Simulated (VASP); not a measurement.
# SmPd2 (I4/mmm) in VASP: reference runs

Aim: a first look at SmPd2 with PBE, on the cell as given.

Everything below comes from runs of VASP 6.6.1. Logs are shortened: lines on timing, memory, paths and dates and some standing lists are left out, and cuts for length are marked.

## Step 1: The structure

The structure is tetragonal, space group I4/mmm (No. 139). The conventional cell has a = 3.947 Å, b = 3.947 Å, c = 8.738 Å, α = 90.00°, β = 90.00°, γ = 90.00°. Sm (site symmetry 4/mmm) has 8 Pd at 2.94 Å as nearest neighbours. Pd (site symmetry -4m2) has 4 Pd at 2.79 Å and 4 Sm at 2.94 Å as nearest neighbours.

The cell comes from a database or a generator and needn't be the stable form of this composition.

## Step 2: Single point, PBE, collinear spin, ferromagnetic start

File INCAR:

```
PREC = Accurate
ENCUT = 520
EDIFF = 1E-7
ISMEAR = -1
SIGMA = 0.05
LREAL = False
LASPH = True
NELM = 150
ALGO = Normal
ISIF = 2
LWAVE = False
LCHARG = False
ISPIN = 2
MAGMOM = 5 0 0
LORBIT = 11
LMAXMIX = 6
GGA = PE
NBANDS = 29
```

File KPOINTS:

```
Automatic mesh
0
Gamma
  10 10 10
```

File POSCAR:

```
SmPd2
1.0
   -1.9737260000      1.9737260000      4.3690780000
    1.9737260000     -1.9737260000      4.3690780000
    1.9737260000      1.9737260000     -4.3690780000
Sm Pd
1 2
Direct
    0.0000000000      0.0000000000      0.0000000000
    0.2500000000      0.7500000000      0.5000000000
    0.7500000000      0.2500000000      0.5000000000
```

Potentials or basis: VASP PAW PBE potentials, release 64 (Sm, Pd).

Started as:

```
cat potpaw_PBE.64/Sm/POTCAR potpaw_PBE.64/Pd/POTCAR > POTCAR
mpirun -np 1 vasp_std > vasp.out
```

OUTCAR:

```text
PREC = Accurate
   ENCUT = 520
   EDIFF = 1E-7
   ISMEAR = -1
   LREAL = False
   LASPH = True
   NELM = 150
   ISIF = 2
   ISPIN = 2
   LORBIT = 11
   GGA = PE

 ion  position               nearest neighbor table
   1  0.000  0.000  0.000-   3 2.94   2 2.94   2 2.94   3 2.94   2 2.94   3 2.94   3 2.94   2 2.94

   2  0.250  0.750  0.500-   3 2.79   3 2.79   3 2.79   3 2.79   1 2.94   1 2.94   1 2.94   1 2.94

   3  0.750  0.250  0.500-   2 2.79   2 2.79   2 2.79   2 2.79   1 2.94   1 2.94   1 2.94   1 2.94

  LATTYP: Found a body centered tetragonal cell.
 ALAT       =     3.9474520000
 C/A-ratio  =     2.2136193170

  Lattice vectors:

 A1 = (  -1.9737260000,   1.9737260000,   4.3690780000)
 A2 = (   1.9737260000,  -1.9737260000,   4.3690780000)
 A3 = (   1.9737260000,   1.9737260000,  -4.3690780000)

Analysis of symmetry for initial positions (statically):
=====================================================================
 Subroutine PRICEL returns:
 Original cell was already a primitive cell.

 Routine SETGRP: Setting up the symmetry group for a
 body centered tetragonal supercell.

 Subroutine GETGRP returns: Found 16 space group operations
 (whereof 16 operations were pure point group operations)
 out of a pool of 16 trial point group operations.

The static configuration has the point symmetry D_4h.

Analysis of symmetry for dynamics (positions and initial velocities):
=====================================================================
 Subroutine PRICEL returns:
 Original cell was already a primitive cell.

 Routine SETGRP: Setting up the symmetry group for a
 body centered tetragonal supercell.

 Subroutine GETGRP returns: Found 16 space group operations
 (whereof 16 operations were pure point group operations)
 out of a pool of 16 trial point group operations.

The dynamic configuration has the point symmetry D_4h.

Analysis of structural, dynamic, and magnetic symmetry:
=====================================================================
 Subroutine PRICEL returns:
 Original cell was already a primitive cell.

 Routine SETGRP: Setting up the symmetry group for a
 body centered tetragonal supercell.

 Subroutine GETGRP returns: Found 16 space group operations
 (whereof 16 operations were pure point group operations)
 out of a pool of 16 trial point group operations.

The overall configuration has the point symmetry D_4h.

 Subroutine INISYM returns: Found 16 space group operations
 (whereof 16 operations are pure point group operations),
 and found     1 'primitive' translations

----------------------------------------------------------------------------------------

                                     Primitive cell

  volume of cell :      68.0806

  direct lattice vectors                    reciprocal lattice vectors
    -1.973726000  1.973726000  4.369078000     0.000000000  0.253327970  0.114440621
     1.973726000 -1.973726000  4.369078000     0.253327970  0.000000000  0.114440621
     1.973726000  1.973726000 -4.369078000     0.253327970  0.253327970  0.000000000

  length of vectors
     5.184595569  5.184595569  5.184595569     0.277977905  0.277977905  0.358259850

  position of ions in fractional coordinates (direct lattice)
     0.000000000  0.000000000  0.000000000
     0.250000000  0.750000000  0.500000000
     0.750000000  0.250000000  0.500000000

  ion indices of the primitive-cell ions
   primitive index   ion index
                 1           1
                 2           2
                 3           3

----------------------------------------------------------------------------------------

 KPOINTS: Automatic mesh

Automatic generation of k-mesh.
 Grid dimensions read from file:
 generate k-points for:   10   10   10

 Generating k-lattice:

  Cartesian coordinates                     Fractional coordinates (reciprocal lattice)
     0.000000000  0.025332797  0.011444062     0.100000000 -0.000000000  0.000000000
     0.025332797  0.000000000  0.011444062    -0.000000000  0.100000000  0.000000000
     0.025332797  0.025332797  0.000000000     0.000000000  0.000000000  0.100000000

  Length of vectors
     0.027797791  0.027797791  0.035825985

  Shift w.r.t. Gamma in fractional coordinates (k-lattice)
     0.000000000  0.000000000  0.000000000

 Subroutine IBZKPT returns following result:
 ===========================================

 Found    102 irreducible k-points:

 Following reciprocal coordinates:
            Coordinates               Weight
  0.000000  0.000000  0.000000      1.000000
  0.100000 -0.000000  0.000000      8.000000
  0.200000 -0.000000  0.000000      8.000000
  0.300000 -0.000000  0.000000      8.000000
  0.400000 -0.000000  0.000000      8.000000
  0.500000  0.000000  0.000000      4.000000
[... 16 lines left out ...]
  0.300000  0.300000  0.000000      8.000000
  0.400000  0.300000  0.000000     16.000000
 [... further k-points ...]
   k-points           NKPTS =    102   k-points in BZ     NKDIM =    102   number of bands    NBANDS=     29
   number of dos      NEDOS =    301   number of ions     NIONS =      3
   total plane-waves  NPLWV =  64000
   dimension x,y,z NGX =    40 NGY =   40 NGZ =   40
   dimension x,y,z NGXF=    80 NGYF=   80 NGZF=   80
   ions per type =               1   2
   NGX,Y,Z   is equivalent  to a cutoff of  12.83, 12.83, 12.83 a.u.
   NGXF,Y,Z  is equivalent  to a cutoff of  25.65, 25.65, 25.65 a.u.
 SYSTEM =  unknown system
   PREC   = accura    normal or accurate (medium, high low for compatibility)
   ISTART =      0    job   : 0-new  1-cont  2-samecut
   ICHARG =      2    charge: 1-file 2-atom 10-const
   ISPIN  =      2    spin polarized calculation?
   LNONCOLLINEAR =      F non collinear calculations
   LSORBIT =      F    spin-orbit coupling
   LASPH  =      T    aspherical Exc in radial PAW
   ENCUT  =  520.0 eV  38.22 Ry    6.18 a.u.   9.64  9.64  9.64*2*pi/ulx,y,z
   NELM   =    150;   NELMIN=  2; NELMDL= -5     # of ELM steps
   EDIFF  = 0.1E-06   stopping-criterion for ELM
   LREAL  =      F    real-space projection
   EDIFFG = 0.1E-05   stopping-criterion for IOM
   NSW    =      0    number of steps for IOM
   IBRION =     -1    ionic relax: 0-MD 1-quasi-New 2-CG
   NFREE  =      0    steps in history (QN), initial steepest desc. (CG)
   ISIF   =      2    stress and relaxation
   ISYM   =      2    0-nonsym 1-usesym 2-fastsym
   POTIM  = 0.5000    time-step for ionic-motion
   TEBEG  =    0.0;   TEEND  =   0.0 temperature during run
   PSTRESS=    0.0 pullay stress
   NELECT =      36.0000    total number of electrons
   NUPDOWN=      -1.0000    fix difference up-down
   EMIN   =  10.00;   EMAX   =-10.00  energy-range for DOS
   EFERMI =   0.00;   METHOD = LEGACY
   ISMEAR =    -1;   SIGMA  =   0.05  broadening in eV -4-tet -1-fermi 0-gaus
   EFERMI_NEDOS =   21; number of points for ismear=-14 and -15
   IALGO  =     38    algorithm
   IMIX   =      4    mixing-type and parameters
     AMIX     =   0.40;   BMIX     =  1.00
     AMIX_MAG =   1.60;   BMIX_MAG =  1.00
  volume/ion in A,a.u.               =      22.69       153.14
  Fermi-wavevector in a.u.,A,eV,Ry     =   1.323837  2.501689 23.844812  1.752544
  Thomas-Fermi vector in A             =   2.453416
   LORBIT       =     11    0 simple, 1 ext, 2 COOP (PROOUT), +10 PAW based schemes
   GGA     = PE    functional components
   LHFCALC =     F    Hartree Fock is set to
   AEXX    =    0.0000 exact exchange contribution
   IVDW    =     0    specifies the selected vdW correction
   LEPSILON=     F    determine dielectric tensor
   LRPA    =     F    only Hartree local field effects (RPA)
 spin polarized calculation
  energy-cutoff  :      520.00
  volume of cell :       68.08
 maximum number of plane-waves:      1861
   NGX = 19   NGY = 19   NGZ = 19

 number of electron      36.0000000 magnetization       5.5793543

 Free energy of the ion-electron system (eV)
  ---------------------------------------------------
  ext. energy  EPLUGINS =         0.00000000
  ---------------------------------------------------
  free energy    TOTEN  =       -21.07246127 eV

  energy without entropy =      -20.97904149  energy(sigma->0) =      -21.02575138

 E-fermi :   5.3817     XC(G=0): -10.8692

 val. band max:        5.3810211837   @ k =   0.4000   0.4000   0.0000
 cond. band min:       5.3817287547   @ k =  -0.1000  -0.2000   0.1000
 fundamental gap:      0.0007075710
 Fermi energy:         5.3816598697

 spin component 1

 k-point     1 :       0.0000    0.0000    0.0000
  band No.  band energies     occupation
      1     -34.4636      1.00000
      2     -14.0716      1.00000
      3     -13.9858      1.00000
      4     -13.9858      1.00000
      5      -0.0080      1.00000
      6       1.3665      1.00000
[... 757 lines left out ...]
     28      10.2868      0.00000
     29      11.5233      0.00000

 [... further k-points ...]

 spin component 2

 k-point     1 :       0.0000    0.0000    0.0000
  band No.  band energies     occupation
      1     -31.9468      1.00000
      2     -12.3061      1.00000
      3     -12.1469      1.00000
      4     -12.1469      1.00000
      5       0.1653      1.00000
      6       1.3396      1.00000
[... 757 lines left out ...]
     28      10.8267      0.00000
     29      12.4231      0.00000

 [... further k-points ...]

------------------------ aborting loop because EDIFF is reached ----------------------------------------

  FORCE on cell =-STRESS in cart. coord.  units (eV):
  Direction    XX          YY          ZZ          XY          YZ          ZX
  --------------------------------------------------------------------------------------
  -------------------------------------------------------------------------------------
  Total        0.2601529      0.2601529      1.5209288      0.0000000     -0.0000000     -0.0000000
  in kB        6.1223158      6.1223158     35.7928219      0.0000000     -0.0000000     -0.0000000
  external PRESSURE =      16.0124845 kB  Pullay stress =       0.0000000 kB

 VOLUME and BASIS-vectors are now :
 -----------------------------------------------------------------------------
  energy-cutoff  :      520.00
  volume of cell :       68.08
      direct lattice vectors                 reciprocal lattice vectors
    -1.973726000  1.973726000  4.369078000     0.000000000  0.253327970  0.114440621
     1.973726000 -1.973726000  4.369078000     0.253327970  0.000000000  0.114440621
     1.973726000  1.973726000 -4.369078000     0.253327970  0.253327970  0.000000000

 POSITION                                       TOTAL-FORCE (eV/Angst)
 -----------------------------------------------------------------------------------
      0.00000      0.00000      0.00000         0.000000      0.000000     -0.000000
      1.97373      0.00000      2.18454        -0.000000      0.000000     -0.000000
      0.00000      1.97373      2.18454         0.000000     -0.000000      0.000000
 -----------------------------------------------------------------------------------
    total drift:                                0.000000     -0.000000     -0.000000

  FREE ENERGIE OF THE ION-ELECTRON SYSTEM (eV)
  ---------------------------------------------------
  free  energy   TOTEN  =       -21.0724612659 eV

  energy  without entropy=      -20.9790414903  energy(sigma->0) =      -21.02575138

 total charge

# of ion       s       p       d       f       tot
--------------------------------------------------
    1        2.064   5.647   0.465   5.454  13.630
    2        0.556   0.284   8.597   0.000   9.436
    3        0.556   0.284   8.597   0.000   9.436
--------------------------------------------------
tot          3.176   6.214  17.658   5.454  32.502

 magnetization (x)

# of ion       s       p       d       f       tot
--------------------------------------------------
    1       -0.010  -0.084   0.082   5.373   5.362
    2        0.003   0.020  -0.078   0.000  -0.055
    3        0.003   0.020  -0.078   0.000  -0.055
--------------------------------------------------
tot         -0.005  -0.044  -0.073   5.373   5.252
```

Wall time 27 min (1 thread of Intel Xeon Platinum 8488C (Sapphire Rapids), shared host); peak memory 0.56 GiB.

What came out:

```yaml
Free_energy: -21.0725 eV
Pressure: 1.6 GPa
Band_gap_on_the_k_mesh: none (metal or under the smearing width)
Net_moment: 5.58 μB per cell
Site_moments: Sm +5.36; Pd -0.06 μB
Valence_electrons_inside_the_program's_atomic_spheres: Sm 13.63; Pd 9.44
```

Caveat: the magnetic or orbital state may not be the lowest; spin-orbit coupling is left out, which moves the levels of the heavy elements; without U or exact exchange the f levels are misplaced, which can close gaps and shift moments and volumes.
